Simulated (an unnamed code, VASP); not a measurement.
**Cross-check of MgV2O4 (Magnesiocoulsonite) between VASP and the unnamed code**

Wanted: the spread between two codes on one cell, functional and k mesh.

Method: plane waves, with VASP 6.6.1 beside it; single point at PBEsol, single point at PBE and single point at PBEsol, DFT+U, in the unnamed code.

## (1) The starting structure

The structure is cubic, space group Fd-3m (No. 227). Conventional cell: a = 8.420 Å, b = 8.420 Å, c = 8.420 Å, α = 90.00°, β = 90.00°, γ = 90.00°. Nearest to V lie 6 O at 2.03 Å. Mg has 4 O at 1.95 Å nearest. Nearest to O lie 1 Mg at 1.95 Å and 3 V at 2.03 Å. Farther neighbours and most contacts between anions are not listed.

As a file:

```cif
data_structure
_symmetry_space_group_name_H-M 'Fd-3m:1'
_symmetry_Int_Tables_number 227
_cell_length_a 8.4200
_cell_length_b 8.4200
_cell_length_c 8.4200
_cell_angle_alpha 90.000
_cell_angle_beta 90.000
_cell_angle_gamma 90.000
_cell_volume 596.95
loop_
_atom_site_label
_atom_site_type_symbol
_atom_site_symmetry_multiplicity
_atom_site_Wyckoff_symbol
_atom_site_fract_x
_atom_site_fract_y
_atom_site_fract_z
_atom_site_occupancy
V1 V 16 d 0.37500 0.62500 0.37500 1
Mg1 Mg 8 a 0.25000 0.25000 0.25000 1
O1 O 32 e 0.63400 0.13400 0.36600 1
```

## (2) VASP: single point, PBEsol

A single point gives forces, pressure and levels at one fixed geometry, so differences don't come from the geometry; what else differs is listed under the comparison.

Lines of VASP's logs that name or quote its potential files are left out.

INCAR

```
SYSTEM = MgV2O4
PREC = Accurate
ENCUT = 480
EDIFF = 1E-06
NELM = 150
ISMEAR = 1
SIGMA = 0.15
LREAL = .FALSE.
ALGO = Normal
GGA = PS
NBANDS = 73
ISPIN = 2
MAGMOM = 2 -2 2 -2 0 0 0 0 0 0 0 0 0 0
LMAXMIX = 4
LORBIT = 11
LWAVE = .FALSE.
LCHARG = .FALSE.
KPAR = 8
```

POSCAR

```
MgV2O4
1.0
    0.0000000000      4.2100000000      4.2100000000
    4.2100000000      0.0000000000      4.2100000000
    4.2100000000      4.2100000000      0.0000000000
V Mg O
4 2 8
Direct
    0.1250000000      0.6250000000      0.1250000000
    0.1250000000      0.1250000000      0.6250000000
    0.6250000000      0.1250000000      0.1250000000
    0.1250000000      0.1250000000      0.1250000000
    0.7500000000      0.7500000000      0.7500000000
    0.5000000000      0.5000000000      0.5000000000
    0.3660000000      0.3660000000      0.9020000000
    0.8840000000      0.3480000000      0.8840000000
    0.3660000000      0.3660000000      0.3660000000
    0.3480000000      0.8840000000      0.8840000000
    0.3660000000      0.9020000000      0.3660000000
    0.8840000000      0.8840000000      0.3480000000
    0.9020000000      0.3660000000      0.3660000000
    0.8840000000      0.8840000000      0.8840000000
```

KPOINTS

```
Automatic mesh
0
Gamma
6 6 6
0 0 0
```

PAW data sets: V_sv, Mg and O (PBE family, release 64).

The run is started by

```bash
$ mpirun -np 8 vasp_std
```

Numbers of over 12 decimals in the logs are rounded to 6 here.

What it wrote:

```text
[banner, memory and clock lines left out]
running    8 mpi-ranks, on    1 nodes
 distrk:  each k-point on    1 cores,    8 groups
 distr:  one band on    1 cores,    1 groups

 POSCAR found type information on POSCAR V MgO
 POSCAR found :  3 types and      14 ions
|                                                                             |
|           W    W    AA    RRRRR   N    N  II  N    N   GGGG   !!!           |
|           W    W   A  A   R    R  NN   N  II  NN   N  G    G  !!!           |
|           W    W  A    A  R    R  N N  N  II  N N  N  G       !!!           |
|           W WW W  AAAAAA  RRRRR   N  N N  II  N  N N  G  GGG   !            |
|           WW  WW  A    A  R   R   N   NN  II  N   NN  G    G                |
|           W    W  A    A  R    R  N    N  II  N    N   GGGG   !!!           |
|                                                                             |
|     For optimal performance we recommend to set                             |
|       NCORE = 2 up to number-of-cores-per-socket                            |
|     NCORE specifies how many cores store one orbital (NPAR=cpu/NCORE).      |
|     This setting can greatly improve the performance of VASP for DFT.       |
|     The default, NCORE=1 might be grossly inefficient on modern             |
|     multi-core architectures or massively parallel machines. Do your        |
|     Unfortunately you need to use the default for GW and RPA                |
|     calculations (for HF NCORE is supported but not extensively tested      |
|     yet).                                                                   |
|                                                                             |

|                                                                             |
|               ----> ADVICE to this user running VASP <----                  |
|                                                                             |
|     You enforced a specific xc type in the INCAR file but a different       |
|     [... a line on the potential file left out ...]
|     I HOPE YOU KNOW WHAT YOU ARE DOING!                                     |
|                                                                             |

 LDA part: xc-table for (Slater+PW92), standard interpolation
 POSCAR, INCAR and KPOINTS ok, starting setup
 FFT: planning ... GRIDC
 FFT: planning ... GRID_SOFT
 FFT: planning ... GRID
 WAVECAR not read
 entering main loop
       N       E                     dE             d eps       ncg     rms          rms(c)
DAV:   1     0.131402908355E+04    0.13140E+04   -0.55511E+04  9008   0.142E+03
DAV:   2    -0.191953460600E+02   -0.13332E+04   -0.12591E+04  9260   0.461E+02
DAV:   3    -0.138079445997E+03   -0.11888E+03   -0.11667E+03  9834   0.149E+02
DAV:   4    -0.140724725611E+03   -0.26453E+01   -0.26160E+01  9995   0.230E+01
DAV:   5    -0.140769646830E+03   -0.44921E-01   -0.44883E-01 10239   0.281E+00    0.523E+01
DAV:   6    -0.120509662611E+03    0.20260E+02   -0.13139E+02 10809   0.622E+01    0.207E+01
DAV:   7    -0.118203461371E+03    0.23062E+01   -0.23421E+01  9233   0.367E+01    0.202E+01
DAV:   8    -0.117933339508E+03    0.27012E+00   -0.20605E+00  9748   0.657E+00    0.114E+01
DAV:   9    -0.117794820662E+03    0.13852E+00   -0.12622E+00 10209   0.698E+00    0.312E+00
DAV:  10    -0.117731471903E+03    0.63349E-01   -0.19901E-01  8985   0.309E+00    0.114E+00
DAV:  11    -0.117727569686E+03    0.39022E-02   -0.21965E-02  9048   0.624E-01    0.934E-01
DAV:  12    -0.117721330710E+03    0.62390E-02   -0.80390E-03 11353   0.535E-01    0.477E-01
DAV:  13    -0.117720338531E+03    0.99218E-03   -0.41818E-03 10986   0.379E-01    0.194E-01
DAV:  14    -0.117720367891E+03   -0.29360E-04   -0.66705E-04  9407   0.106E-01    0.982E-02
DAV:  15    -0.117720334072E+03    0.33819E-04   -0.79739E-05  9427   0.486E-02    0.519E-02
DAV:  16    -0.117720342968E+03   -0.88957E-05   -0.13129E-04  9319   0.432E-02    0.212E-02
DAV:  17    -0.117720347972E+03   -0.50043E-05   -0.12682E-05  9483   0.225E-02    0.243E-02
DAV:  18    -0.117720349158E+03   -0.11855E-05   -0.57832E-06  8111   0.163E-02    0.821E-03
DAV:  19    -0.117720348657E+03    0.50041E-06   -0.16516E-06  6272   0.749E-03
   1 F= -.11772035E+03 E0= -.11772478E+03  d E =0.133003E-01  mag=    -0.0000
```

OUTCAR, selected parts (step 2):

```text
ion  position               nearest neighbor table
   1  0.125  0.625  0.125-   7 2.03   9 2.03  10 2.03  12 2.03  13 2.03  14 2.03
   2  0.125  0.125  0.625-   8 2.03   9 2.03  10 2.03  11 2.03  13 2.03  14 2.03
   3  0.625  0.125  0.125-   7 2.03   8 2.03   9 2.03  11 2.03  12 2.03  14 2.03
   4  0.125  0.125  0.125-   7 2.03   8 2.03  10 2.03  11 2.03  12 2.03  13 2.03
   5  0.750  0.750  0.750-   8 1.95  10 1.95  12 1.95  14 1.95   6 3.65   6 3.65   6 3.65   6 3.65

  LATTYP: Found a face centered cubic cell.
 ALAT       =     8.4200000000

 Subroutine GETGRP returns: Found 48 space group operations
 (whereof 24 operations were pure point group operations)

The static configuration has the point symmetry T_d .
 The point group associated with its full space group is O_h .

 Found     30 irreducible k-points:

   k-points           NKPTS =     30   k-points in BZ     NKDIM =     30   number of bands    NBANDS=     73

   dimension x,y,z NGX =    48 NGY =   48 NGZ =   48
   dimension x,y,z NGXF=    96 NGYF=   96 NGZF=   96

   ENCUT  =  480.0 eV  35.28 Ry    5.94 a.u.  10.64 10.64 10.64*2*pi/ulx,y,z

   NELECT =     104.0000    total number of electrons

 k-points in reciprocal lattice and weights: Automatic mesh
   0.00000000  0.00000000  0.00000000       0.005
   0.16666667  0.00000000  0.00000000       0.037
   0.33333333  0.00000000  0.00000000       0.037
   0.50000000  0.00000000  0.00000000       0.019
   0.16666667  0.16666667  0.00000000       0.009
   0.00000000  0.16666667  0.16666667       0.019
   0.33333333  0.16666667  0.00000000       0.037
   0.00000000  0.33333333  0.16666667       0.074
   0.50000000  0.16666667  0.00000000       0.037
[...]
0.16666667 -0.33333333  0.50000000       0.019
   0.50000000  0.16666667 -0.33333333       0.019

 average (electrostatic) potential at core
       1 -74.3567       2 -74.3567       3 -74.3567       4 -74.3567       5 -34.0699
       6 -34.0699       7 -69.6324       8 -69.6324       9 -69.6324      10 -69.6324
      11 -69.6324      12 -69.6324      13 -69.6324      14 -69.6324

 E-fermi :   6.6041

 spin component 1
 k-point     1 :       0.0000    0.0000    0.0000
  band No.  band energies     occupation
    ...
     48       3.3031      1.00000
     49       5.4604      1.00000
     50       5.5295      1.00000
     51       6.0472      1.00000
     52       6.3430      1.01680
     53       6.7726     -0.03363
     54       7.0703     -0.00005
     55       7.4337     -0.00000
     56       8.0262     -0.00000
     57       8.3991     -0.00000
    ...

 k-point     2 :       0.1667    0.0000    0.0000
  band No.  band energies     occupation
    ...
     48       3.2426      1.00000
     49       5.6567      1.00000
     50       5.7102      1.00000
     51       6.1094      1.00002
     52       6.3713      1.02528
     53       6.7645     -0.03089
     54       7.0074     -0.00048
     55       7.4511     -0.00000
     56       7.9861     -0.00000
     57       8.3791     -0.00000
    ...

 k-point     3 :       0.3333    0.0000    0.0000
  band No.  band energies     occupation
    ...
     48       3.1479      1.00000
     49       6.0539      1.00000
     50       6.0643      1.00000
     51       6.2368      1.00145
     52       6.4071      1.03439
     53       6.7094      0.03943
     54       6.8290     -0.02767
     55       7.4624     -0.00000
     56       7.9228     -0.00000
     57       8.3370     -0.00000
    ...

 k-point     4 :       0.5000    0.0000    0.0000
  band No.  band energies     occupation
    ...
     48       3.0956      1.00000
     49       6.2629      1.00298
     50       6.2743      1.00400
     51       6.3534      1.01980
     52       6.4573      1.02275
     53       6.6257      0.37956
     54       6.6308      0.35209
     55       7.4590     -0.00000
     56       7.9060     -0.00000
     57       8.3225     -0.00000
    ...

 k-point     5 :       0.1667    0.1667    0.0000
  band No.  band energies     occupation
    ...
     48       3.1750      1.00000
     49       5.5778      1.00000
     50       5.7775      1.00000
     51       6.1736      1.00019
     52       6.4052      1.03409
     53       6.8373     -0.02515
     54       7.0716     -0.00005
     55       7.3947     -0.00000
     56       7.9908     -0.00000
     57       8.3303     -0.00000
    ...

 k-point     6 :       0.0000    0.1667    0.1667
  band No.  band energies     occupation
    ...
     48       3.1851      1.00000
     49       5.6866      1.00000
     50       5.7442      1.00000
     51       6.1420      1.00006
     52       6.3643      1.02312
     53       6.7642     -0.03076
     54       7.0151     -0.00037
     55       7.5525     -0.00000
     56       8.0045     -0.00000
     57       8.3834     -0.00000
    ...

  Total       -7.8241792     -7.8241792     -4.1775445      0.0000000     -0.0000000      0.0000000
  in kB      -83.9988013    -83.9988013    -44.8492709      0.0000000     -0.0000000      0.0000000
  external PRESSURE =     -70.9489579 kB  Pullay stress =       0.0000000 kB

  energy-cutoff  :      480.00
  volume of cell :      149.24
      direct lattice vectors                 reciprocal lattice vectors
     0.000000000  4.210000000  4.210000000    -0.118764846  0.118764846  0.118764846
     4.210000000  0.000000000  4.210000000     0.118764846 -0.118764846  0.118764846
     4.210000000  4.210000000  0.000000000     0.118764846  0.118764846 -0.118764846

 POSITION                                       TOTAL-FORCE (eV/Angst)
 -----------------------------------------------------------------------------------
      3.15750      1.05250      3.15750         0.000000      0.000000     -0.000000
      3.15750      3.15750      1.05250         0.000000      0.000000     -0.000000
      1.05250      3.15750      3.15750         0.000000      0.000000     -0.000000
      1.05250      1.05250      1.05250         0.000000      0.000000     -0.000000
      6.31500      6.31500      6.31500         0.000000      0.000000     -0.000000
      4.21000      4.21000      4.21000         0.000000      0.000000     -0.000000
      5.33828      5.33828      3.08172         0.264386      0.264386     -0.094045
      5.18672      7.44328      5.18672        -0.264386      0.264386     -0.094045
      3.08172      3.08172      3.08172        -0.264386     -0.264386     -0.094045
      7.44328      5.18672      5.18672         0.264386     -0.264386     -0.094045
      5.33828      3.08172      5.33828         0.264386     -0.264386      0.094045
      5.18672      5.18672      7.44328        -0.264386     -0.264386      0.094045
      3.08172      5.33828      5.33828        -0.264386      0.264386      0.094045
      7.44328      7.44328      7.44328         0.264386      0.264386      0.094045
 -----------------------------------------------------------------------------------
    total drift:                                0.000000      0.000000      0.000000

  FREE ENERGIE OF THE ION-ELECTRON SYSTEM (eV)
  ---------------------------------------------------
  free  energy   TOTEN  =      -117.7203486574 eV

  energy  without entropy=     -117.7336489211  energy(sigma->0) =     -117.72478208

 total charge
# of ion       s       p       d       tot
------------------------------------------
    1        2.231   6.243   2.986  11.459
    2        2.231   6.243   2.986  11.459
    3        2.231   6.243   2.986  11.459
    4        2.231   6.243   2.986  11.459
    5        0.164   0.185   0.080   0.429
    6        0.164   0.185   0.080   0.429
    7        1.554   3.492   0.000   5.046
    8        1.554   3.492   0.000   5.046
    9        1.554   3.492   0.000   5.046
   10        1.554   3.492   0.000   5.046
   11        1.554   3.492   0.000   5.046
   12        1.554   3.492   0.000   5.046
   13        1.554   3.492   0.000   5.046
   14        1.554   3.492   0.000   5.046
--------------------------------------------------
tot         21.683  53.279  12.101  87.064

 magnetization (x)
# of ion       s       p       d       tot
------------------------------------------
    1        0.012   0.013   1.543   1.568
    2       -0.012  -0.013  -1.543  -1.568
    3        0.012   0.013   1.543   1.568
    4       -0.012  -0.013  -1.543  -1.568
    5        0.000   0.000   0.000   0.000
    6        0.000   0.000   0.000   0.000
    7       -0.001  -0.008   0.000  -0.008
    8        0.001   0.008   0.000   0.008
    9       -0.001  -0.008   0.000  -0.008
   10        0.001   0.008   0.000   0.008
   11        0.001   0.008   0.000   0.008
   12       -0.001  -0.008   0.000  -0.008
   13        0.001   0.008   0.000   0.008
   14       -0.001  -0.008   0.000  -0.008
--------------------------------------------------
tot          0.000   0.000   0.000   0.000

[... 4 further parts left out ...]
```

The magnetic state follows from one typed start and may not be the lowest. LASPH is off, so gradient terms of the non-spherical density inside the spheres are left out; for open d or f shells this can shift gaps and moments. Oxides and halides of V are often magnetic insulators, and a metal at this level, without U or exact exchange, may be an artefact.

[end of part 1 of 3]

[Lines on the potential files, build, host, timing and source positions are cut from VASP's logs without a mark.]

[Logs are printed without paths, hosts, clocks, repeated set-up lines and the standing remarks that a program may print on its own settings, such as how far it seeks lower states.]

[Hosts, paths, dates, database ids (printed as entryN), source tags and the programs' standing remarks are cut or masked in the printed files.]
